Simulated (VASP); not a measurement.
# Si3N4 (Nierite): NMR shieldings, part 3 of 3

Wanted: the shieldings and field gradients at the nuclei of Si3N4 (Nierite). The cell has space group P31c. The start is a cell from a database of measured crystal structures.

VASP 6.6.1, plane waves and PAW; the level of theory is named at each step.

So far. Step 2 (Ground state): The cell has a gap of 4.01 eV on this mesh and a pressure of -5.2 GPa, which holds the misfit of the given cell and coordinates with this functional, and any error of cutoff, mesh and data sets. Forces of up to 4.4 eV/Å remain in these settings, so the given coordinates are far from this level's minimum.

### 3. Shielding tensors (continued)

Level of this step: chemical shifts by linear response (GIPAW), LDA; plane waves and PAW (Si, N) (VASP).

Parts of OUTCAR (step 3):

```text
 Found     10 irreducible k-points:

   k-points           NKPTS =     10   k-points in BZ     NKDIM =     10   number of bands    NBANDS=     80

   NELECT =     128.0000    total number of electrons

  Total      -13.5839531    -13.5839531     -8.2453290      0.0000000      0.0000000      0.0000000
  in kB      -74.0640915    -74.0640915    -44.9561920      0.0000000      0.0000000      0.0000000
  external PRESSURE =     -64.3614584 kB  Pullay stress =       0.0000000 kB

 POSITION                                       TOTAL-FORCE (eV/Angst)
 -----------------------------------------------------------------------------------
      6.14289      0.57967      2.71921        -1.727599      0.116046     -0.955391
      4.19155      5.03007      2.71921         0.763300     -1.554168     -0.955391
      1.31306      1.11495      2.71921         0.964299      1.438121     -0.955391
     -2.56944      5.60973      5.53296         0.964299     -1.438121     -0.955391
      2.26039      6.14502      5.53296        -1.727599     -0.116046     -0.955391
      0.30905      1.69462      5.53296         0.763300      1.554168     -0.955391
      1.58367      3.83912      3.88523        -0.000881     -1.351783      2.096532
     -0.23411      6.17663      3.88523         1.171119      0.675128      2.096532
     -1.34956      3.43363      3.88523        -1.170237      0.676655      2.096532
      2.53294      3.29106      1.07148        -1.170237     -0.676655      2.096532
      5.46617      2.88556      1.07148        -0.000881      1.351783      2.096532
      3.64839      0.54806      1.07148         1.171119     -0.675128      2.096532
      5.18780      0.30530      4.10807         1.246439     -3.779292      1.971349
      4.90670      4.34011      4.10807         2.649743      2.969094      1.971349
      1.55300      2.07927      4.10807        -3.896182      0.810198      1.971349
     -2.32950      4.64541      1.29432        -3.896182     -0.810198      1.971349
      1.30530      6.41939      1.29432         1.246439      3.779292      1.971349
      1.02420      2.38457      1.29432         2.649743     -2.969094      1.971349
      2.67698      4.12156      2.68995         2.318913      0.719975     -3.598759
      2.85713      0.25756      2.68995        -1.782973      1.648250     -3.598759
      6.11338      2.34557      2.68995        -0.535940     -2.368225     -3.598759
      2.23088      4.37912      5.50370        -0.535940      2.368225     -3.598759
     -1.20552      2.60313      5.50370         2.318913     -0.719975     -3.598759
     -1.02537      6.46713      5.50370        -1.782973     -1.648250     -3.598759
      3.88250      2.24156      0.75409        -0.000000     -0.000000      1.084984
     -0.00000      4.48312      3.56784        -0.000000     -0.000000      1.084984
      0.00000      0.00000      2.65055        -0.000000     -0.000000      0.373822
      0.00000      0.00000      5.46430        -0.000000     -0.000000      0.373822
 -----------------------------------------------------------------------------------
    total drift:                                0.000001      0.000002      0.009017

 Electric field gradients after diagonalization (V/A^2)
 (convention: |V_zz| > |V_xx| > |V_yy|)
----------------------------------------------------------------------
 ion       V_xx      V_yy      V_zz     asymmetry (V_yy - V_xx)/ V_zz
----------------------------------------------------------------------
   1      34.681     1.961   -36.641       0.893
   2      34.681     1.961   -36.641       0.893
   3      34.681     1.961   -36.641       0.893
   4      34.681     1.961   -36.641       0.893
   5      34.681     1.961   -36.641       0.893
   6      34.681     1.961   -36.641       0.893
   7      34.706     1.543   -36.249       0.915
   8      34.706     1.543   -36.249       0.915
   9      34.706     1.543   -36.249       0.915
  10      34.706     1.543   -36.249       0.915
  11      34.706     1.543   -36.249       0.915
  12      34.706     1.543   -36.249       0.915
  13      24.441     5.555   -29.996       0.630
  14      24.442     5.554   -29.996       0.630
  15      24.442     5.555   -29.996       0.630
  16      24.441     5.555   -29.996       0.630
  17      24.442     5.554   -29.996       0.630
  18      24.442     5.555   -29.996       0.630
  19      29.724    20.778   -50.503       0.177
  20      29.725    20.778   -50.503       0.177
  21      29.724    20.778   -50.503       0.177
  22      29.724    20.778   -50.503       0.177
  23      29.725    20.778   -50.503       0.177
  24      29.724    20.778   -50.503       0.177
  25      20.151    20.148   -40.299       0.000
  26      20.151    20.148   -40.299       0.000
  27      22.618    22.615   -45.233       0.000
  28      22.618    22.615   -45.233       0.000
----------------------------------------------------------------------

  ORBITAL MAGNETIC SUSCEPTIBILITY, excluding core contribution
 -------------------------------------------------------------
  Approximate magnetic susceptibility, pGv (10^-6 cm^3/mole)
     1       -195.988354          0.000000         -0.786219
     2          0.000000       -196.071761          0.000000
     3          0.177522          0.000000       -198.918481
 -------------------------------------------------------------
[...]
2       6.5836    340.6451     -5.1021           6.5836    351.3657     -5.1021
          3       4.0388     -1.4583    346.6781           4.0304     -1.4583    357.5335
          (     338.9410     36.4407     -0.0960 ) (     349.7052     36.5289     -0.0925 )

    7     1     369.0195      0.2205    -10.5757         379.7361      0.2205    -10.5385
          2     -13.2117    339.3764     -0.1185         -13.2117    350.0970     -0.1185
          3     -22.1956      2.3777    359.8891         -22.2040      2.3777    370.7444
          (     356.0950     44.6122      0.5201 ) (     366.8592     44.6390      0.5163 )

    8     1     341.1618     -2.8719      5.3899         351.8785     -2.8719      5.4271
          2     -16.3047    367.2335     -9.0993         -16.3047    377.9541     -9.0993
          3       9.0386    -20.4107    359.8895           9.0302    -20.4107    370.7448
          (     356.0950     44.6120      0.5201 ) (     366.8591     44.6681      0.5167 )

    9     1     352.4119     22.8001      5.1851         363.1285     22.8001      5.2223
          2       9.3678    355.9831      9.2182           9.3678    366.7037      9.2182
          3      13.1566     18.0330    359.8890          13.1482     18.0330    370.7444
          (     356.0947     44.6128      0.5201 ) (     366.8589     44.6630      0.5176 )

   10     1     352.4119    -22.8001      5.1851         363.1285    -22.8001      5.2223
          2      -9.3678    355.9831     -9.2182          -9.3678    366.7037     -9.2182
          3      13.1566    -18.0330    359.8890          13.1482    -18.0330    370.7444
          (     356.0947     44.6128      0.5201 ) (     366.8589     44.6630      0.5176 )

   11     1     369.0195     -0.2205    -10.5757         379.7361     -0.2205    -10.5385
          2      13.2117    339.3764      0.1185          13.2117    350.0970      0.1185
          3     -22.1956     -2.3777    359.8891         -22.2040     -2.3777    370.7444
          (     356.0950     44.6122      0.5201 ) (     366.8592     44.6390      0.5163 )

   12     1     341.1618      2.8719      5.3899         351.8785      2.8719      5.4271
          2      16.3047    367.2335      9.0993          16.3047    377.9541      9.0993
          3       9.0386     20.4107    359.8895           9.0302     20.4107    370.7448
          (     356.0950     44.6120      0.5201 ) (     366.8591     44.6681      0.5167 )

   13     1      77.9623     -4.3676      4.0744          88.6790     -4.3676      4.1117
          2      -1.2894    115.1970      1.6698          -1.2894    125.9175      1.6698
          3      -1.0393     -4.9348     93.9899          -1.0477     -4.9348    104.8452
          (      95.7164     37.9217      0.1384 ) (     106.4806     37.9281      0.1311 )

   14     1     103.4373     15.9974     -3.4833         114.1539     15.9974     -3.4461
          2      19.0752     89.7210      2.6925          19.0752    100.4416      2.6925
          3       4.7934      1.5680     93.9908           4.7850      1.5680    104.8461
          (      95.7164     37.9191      0.1383 ) (     106.4805     37.9182      0.1315 )

   15     1     108.3365    -16.2477     -0.5902         119.0532    -16.2477     -0.5529
          2     -13.1697     84.8192     -4.3634         -13.1697     95.5398     -4.3634
          3      -3.7539      3.3663     93.9914          -3.7623      3.3663    104.8467
          (      95.7157     37.9221      0.1382 ) (     106.4799     37.9164      0.1310 )

   16     1     108.3365     16.2477     -0.5902         119.0532     16.2477     -0.5529
          2      13.1697     84.8192      4.3634          13.1697     95.5398      4.3634
          3      -3.7539     -3.3663     93.9914          -3.7623     -3.3663    104.8467
          (      95.7157     37.9221      0.1382 ) (     106.4799     37.9164      0.1310 )

   17     1      77.9623      4.3676      4.0744          88.6790      4.3676      4.1117
          2       1.2894    115.1970     -1.6698           1.2894    125.9175     -1.6698
          3      -1.0393      4.9348     93.9899          -1.0477      4.9348    104.8452
          (      95.7164     37.9217      0.1384 ) (     106.4806     37.9281      0.1311 )

   18     1     103.4373    -15.9974     -3.4833         114.1539    -15.9974     -3.4461
          2     -19.0752     89.7210     -2.6925         -19.0752    100.4416     -2.6925
          3       4.7934     -1.5680     93.9908           4.7850     -1.5680    104.8461
          (      95.7164     37.9191      0.1383 ) (     106.4805     37.9182      0.1315 )

   19     1     105.2567     -8.2413     16.9160         115.9734     -8.2413     16.9532
          2     -10.9056    114.2998     -3.3357         -10.9056    125.0204     -3.3357
          3      18.8153     -2.0999     99.6756          18.8069     -2.0999    110.5309
          (     106.4107     43.3551     -0.1330 ) (     117.1749     43.3384     -0.1325 )

   20     1     103.7474     10.0350     -5.5698         114.4641     10.0350     -5.5325
          2       7.3695    115.8095     16.3174           7.3695    126.5301     16.3174
          3      -7.5887     17.3454     99.6760          -7.5971     17.3454    110.5314
          (     106.4110     43.3561     -0.1329 ) (     117.1752     43.3097     -0.1312 )

   21     1     120.3296      2.2038    -11.3464         131.0462      2.2038    -11.3091
          2      -0.4612     99.2251    -12.9820          -0.4612    109.9457    -12.9820
          3     -11.2262    -15.2446     99.6750         -11.2346    -15.2446    110.5304
          (     106.4099     43.3555     -0.1330 ) (     117.1741     43.2970     -0.1328 )

   22     1     120.3296     -2.2038    -11.3464         131.0462     -2.2038    -11.3091
          2       0.4612     99.2251     12.9820           0.4612    109.9457     12.9820
          3     -11.2262     15.2446     99.6750         -11.2346     15.2446    110.5304
    [... 27 further lines ...]
   28     1      88.2200      4.9948      0.0004          98.9366      4.9948      0.0376
          2      -4.9950     88.2193     -0.0002          -4.9950     98.9399     -0.0002
          3       0.0006     -0.0004    126.8194          -0.0078     -0.0004    137.6747
          (     101.0862     38.6001      1.0000 ) (     111.8504     38.7381      0.9998 )
 ------------------------------------------------------------------------------------------

[... 8 parts as in an earlier step ...]

[... 1 further part left out ...]
```

The atoms bear forces, and field gradients depend strongly on their positions.

This step gave:

```yaml
free_energy_toten: -247.1016 eV
fermi_energy: 6.222 eV
pressure: -6.436 GPa
gap_on_the_k_mesh: 4.003 eV
least_direct_gap_on_the_k_mesh: 4.003 eV
```

Valence and core; the G = 0 term is that of a spherical sample. NMR shielding, by row:

```
atom  isotropic shielding (ppm)  span (ppm)     skew  isotropic shielding without the G = 0 term (ppm)
 Si1                      349.7        36.5   -0.092                                             338.9
 Si2                      349.7       36.53  -0.0925                                             338.9
 Si3                      349.7       36.49  -0.0926                                             338.9
 Si4                      349.7       36.49  -0.0926                                             338.9
 Si5                      349.7        36.5   -0.092                                             338.9
 Si6                      349.7       36.53  -0.0925                                             338.9
 Si7                      366.9       44.64   0.5163                                             356.1
 Si8                      366.9       44.67   0.5167                                             356.1
 Si9                      366.9       44.66   0.5176                                             356.1
Si10                      366.9       44.66   0.5176                                             356.1
Si11                      366.9       44.64   0.5163                                             356.1
Si12                      366.9       44.67   0.5167                                             356.1
 N13                      106.5       37.93   0.1311                                             95.72
 N14                      106.5       37.92   0.1315                                             95.72
 N15                      106.5       37.92    0.131                                             95.72
 N16                      106.5       37.92    0.131                                             95.72
 N17                      106.5       37.93   0.1311                                             95.72
 N18                      106.5       37.92   0.1315                                             95.72
 N19                      117.2       43.34  -0.1325                                             106.4
 N20                      117.2       43.31  -0.1312                                             106.4
 N21                      117.2        43.3  -0.1328                                             106.4
 N22                      117.2        43.3  -0.1328                                             106.4
 N23                      117.2       43.34  -0.1325                                             106.4
 N24                      117.2       43.31  -0.1312                                             106.4
 N25                      114.8       18.19   0.9995                                             104.1
 N26                      114.8       18.19   0.9995                                             104.1
 N27                      111.8       38.74   0.9998                                             101.1
 N28                      111.8       38.74   0.9998                                             101.1
```

Ordered as |Vzz| ≥ |Vxx| ≥ |Vyy|, the program's way. Electric field gradients, by row:

```
atom  Vxx (V/Å²)  Vyy (V/Å²)  Vzz (V/Å²)  asymmetry
 Si1       34.68       1.961      -36.64      0.893
 Si2       34.68       1.961      -36.64      0.893
 Si3       34.68       1.961      -36.64      0.893
 Si4       34.68       1.961      -36.64      0.893
 Si5       34.68       1.961      -36.64      0.893
 Si6       34.68       1.961      -36.64      0.893
 Si7       34.71       1.543      -36.25      0.915
 Si8       34.71       1.543      -36.25      0.915
 Si9       34.71       1.543      -36.25      0.915
Si10       34.71       1.543      -36.25      0.915
Si11       34.71       1.543      -36.25      0.915
Si12       34.71       1.543      -36.25      0.915
 N13       24.44       5.555         -30       0.63
 N14       24.44       5.554         -30       0.63
 N15       24.44       5.555         -30       0.63
 N16       24.44       5.555         -30       0.63
 N17       24.44       5.554         -30       0.63
 N18       24.44       5.555         -30       0.63
 N19       29.72       20.78       -50.5      0.177
 N20       29.73       20.78       -50.5      0.177
 N21       29.72       20.78       -50.5      0.177
 N22       29.72       20.78       -50.5      0.177
 N23       29.73       20.78       -50.5      0.177
 N24       29.72       20.78       -50.5      0.177
 N25       20.15       20.15       -40.3          0
 N26       20.15       20.15       -40.3          0
 N27       22.62       22.61      -45.23          0
 N28       22.62       22.61      -45.23          0
```

### 4. Results

```json
{"Si, isotropic shielding": "349.7, 366.9 ppm", "N, isotropic shielding": "106.5, 111.8, 114.8, 117.2 ppm"}
```

What this shows: At LDA the isotropic shieldings are Si 349.7, 366.9 ppm; N 106.5, 111.8, 114.8, 117.2 ppm. The widest tensor is that of Si8, with a span (largest less smallest principal value) of 44.7 ppm. The largest field gradient is Vzz = -50.5 V/Å² at N19. Shifts were not obtained, since a shift is the shielding of a reference compound, computed alike, less these values; differences between sites of one element need no reference, and the more shielded site has the lower shift. The G = 0 term is the part set by the sample's shape, taken here for a sphere. No finer mesh was run, so convergence in it isn't shown. The cell has space group P31c. The given cell is kept, although it stands at -6.4 GPa at LDA and ENCUT = 520 eV, which holds the mismatch of the given cell with this functional, any error of the entry itself and any basis-set error. The atoms weren't relaxed and carry forces of up to 4.4 eV/Å at LDA in the first shielding run, so the numbers belong to the given coordinates, and a relaxation would change them. So large a force or stress means that the given cell is far from the equilibrium of this level, whether by faulty coordinates, another magnetic state or phase, or the functional; the values can't be taken for those of the compound at rest.

Wall times of the underlying runs (VASP, LDA, Si3N4, 28 atoms, k-mesh 3×3×4, cutoff 520 eV), all on 8 MPI ranks of Intel Xeon Platinum 8259CL at 2.50GHz (Skylake/Cascade Lake), shared host:

| run | wall time |
| --- | --- |
| SCF | 63 s |
| NMR shieldings and field gradients | 32 min |

[Lines on the potential files, build, host, timing and source positions are cut from VASP's logs without a mark.]

[Logs are printed without paths, hosts, clocks, repeated set-up lines and the standing remarks that a program may print on its own settings, such as how far it seeks lower states.]

[Hosts, paths, dates, database ids (printed as entryN), source tags and the programs' standing remarks are cut or masked in the printed files.]
